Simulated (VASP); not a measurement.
# YSb: pressure against volume scale, fitted and tested on a withheld row

System: YSb, 1 Y and 1 Sb in the cell, space group Fm-3m. From the study “YSb with SCAN: from relaxation to properties”.

Method: SCAN; plane waves and PAW (Y_sv, Sb) (VASP 6.6.1). Settings shared by all rows: PAW datasets (Y_sv, Sb), PAW release PBE 64, 8×8×8 k-mesh, ENCUT 400 eV, ISMEAR 0, SIGMA 0.05 eV. The k-sampling is coarse for a metal, so the Fermi level, pressures and the shape of the cell carry errors. No search among competing phases was made, and a listed structure need not be the one stable at ambient conditions. All values are for a static lattice at zero temperature.

Results; the value marked ? is withheld:

```
volume scale  pressure (GPa)
        0.94           4.248
        0.96           2.680
        0.98           1.266
           1          -0.035
        1.02          -1.180
        1.04               ?
        1.06          -3.130
```

Q: Choose a law, fit it, and give the withheld pressure (volume scale = 1.04).

**Law.** The bulk modulus is B = −dP/d ln V, and it changes with volume, so the pressure is fitted as a parabola in u = ln(V/1). In symbols, P = c0 + c1 u + c2 u², with pressure in GPa.

**Fit.** Least squares on 6 rows gives c0 = -0.026781, c1 = -60.9454 and c2 = 131.839.

```
volume scale          u  computed      fit  computed − fit
        0.94  -0.061875     4.248   4.2490         -0.0010
        0.96  -0.040822     2.680   2.6808         -0.0008
        0.98  -0.020203     1.266   1.2583          0.0077
           1          0    -0.035  -0.0268         -0.0082
        1.02   0.019803    -1.180  -1.1820          0.0020
        1.06   0.058269    -3.130  -3.1304          0.0004
```

At V = 1, where u = 0, the slope gives B = −dP/d ln V = 60.9 GPa. The fit crosses zero pressure at u = -4.4e-4, V = 0.9996.

**Prediction.** At volume scale = 1.04, u = 0.039221, so the law predicts -2.2143 GPa. The computed value is -2.194 GPa, 0.0203 above the prediction (0.9 % of it). The row lies between fitted rows, so this is an interpolation. The miss is 4.3 times the rms residual of the fit, 0.0047.

Wall times in the study that this comes from, which may hold more runs than are used here (VASP, SCF, SCAN, YSb, 2 atoms, k-mesh 8×8×8, cutoff 400 eV): 7 runs, 53 to 73 s each, on 2 MPI ranks of AMD EPYC 7R43 (Zen 3), shared host.

[Lines on the potential files, build, host, timing and source positions are cut from VASP's logs without a mark.]

[Logs are printed without paths, hosts, clocks, repeated set-up lines and the standing remarks that a program may print on its own settings, such as how far it seeks lower states.]

[Hosts, paths, dates, database ids (printed as entryN), source tags and the programs' standing remarks are cut or masked in the printed files.]

[A measured line is paired with the nearest computed mode of its activity, which favours agreement.]

[In band tables of VASP the shares of atoms and orbitals are scaled to a sum of 1 inside the atoms' spheres.]
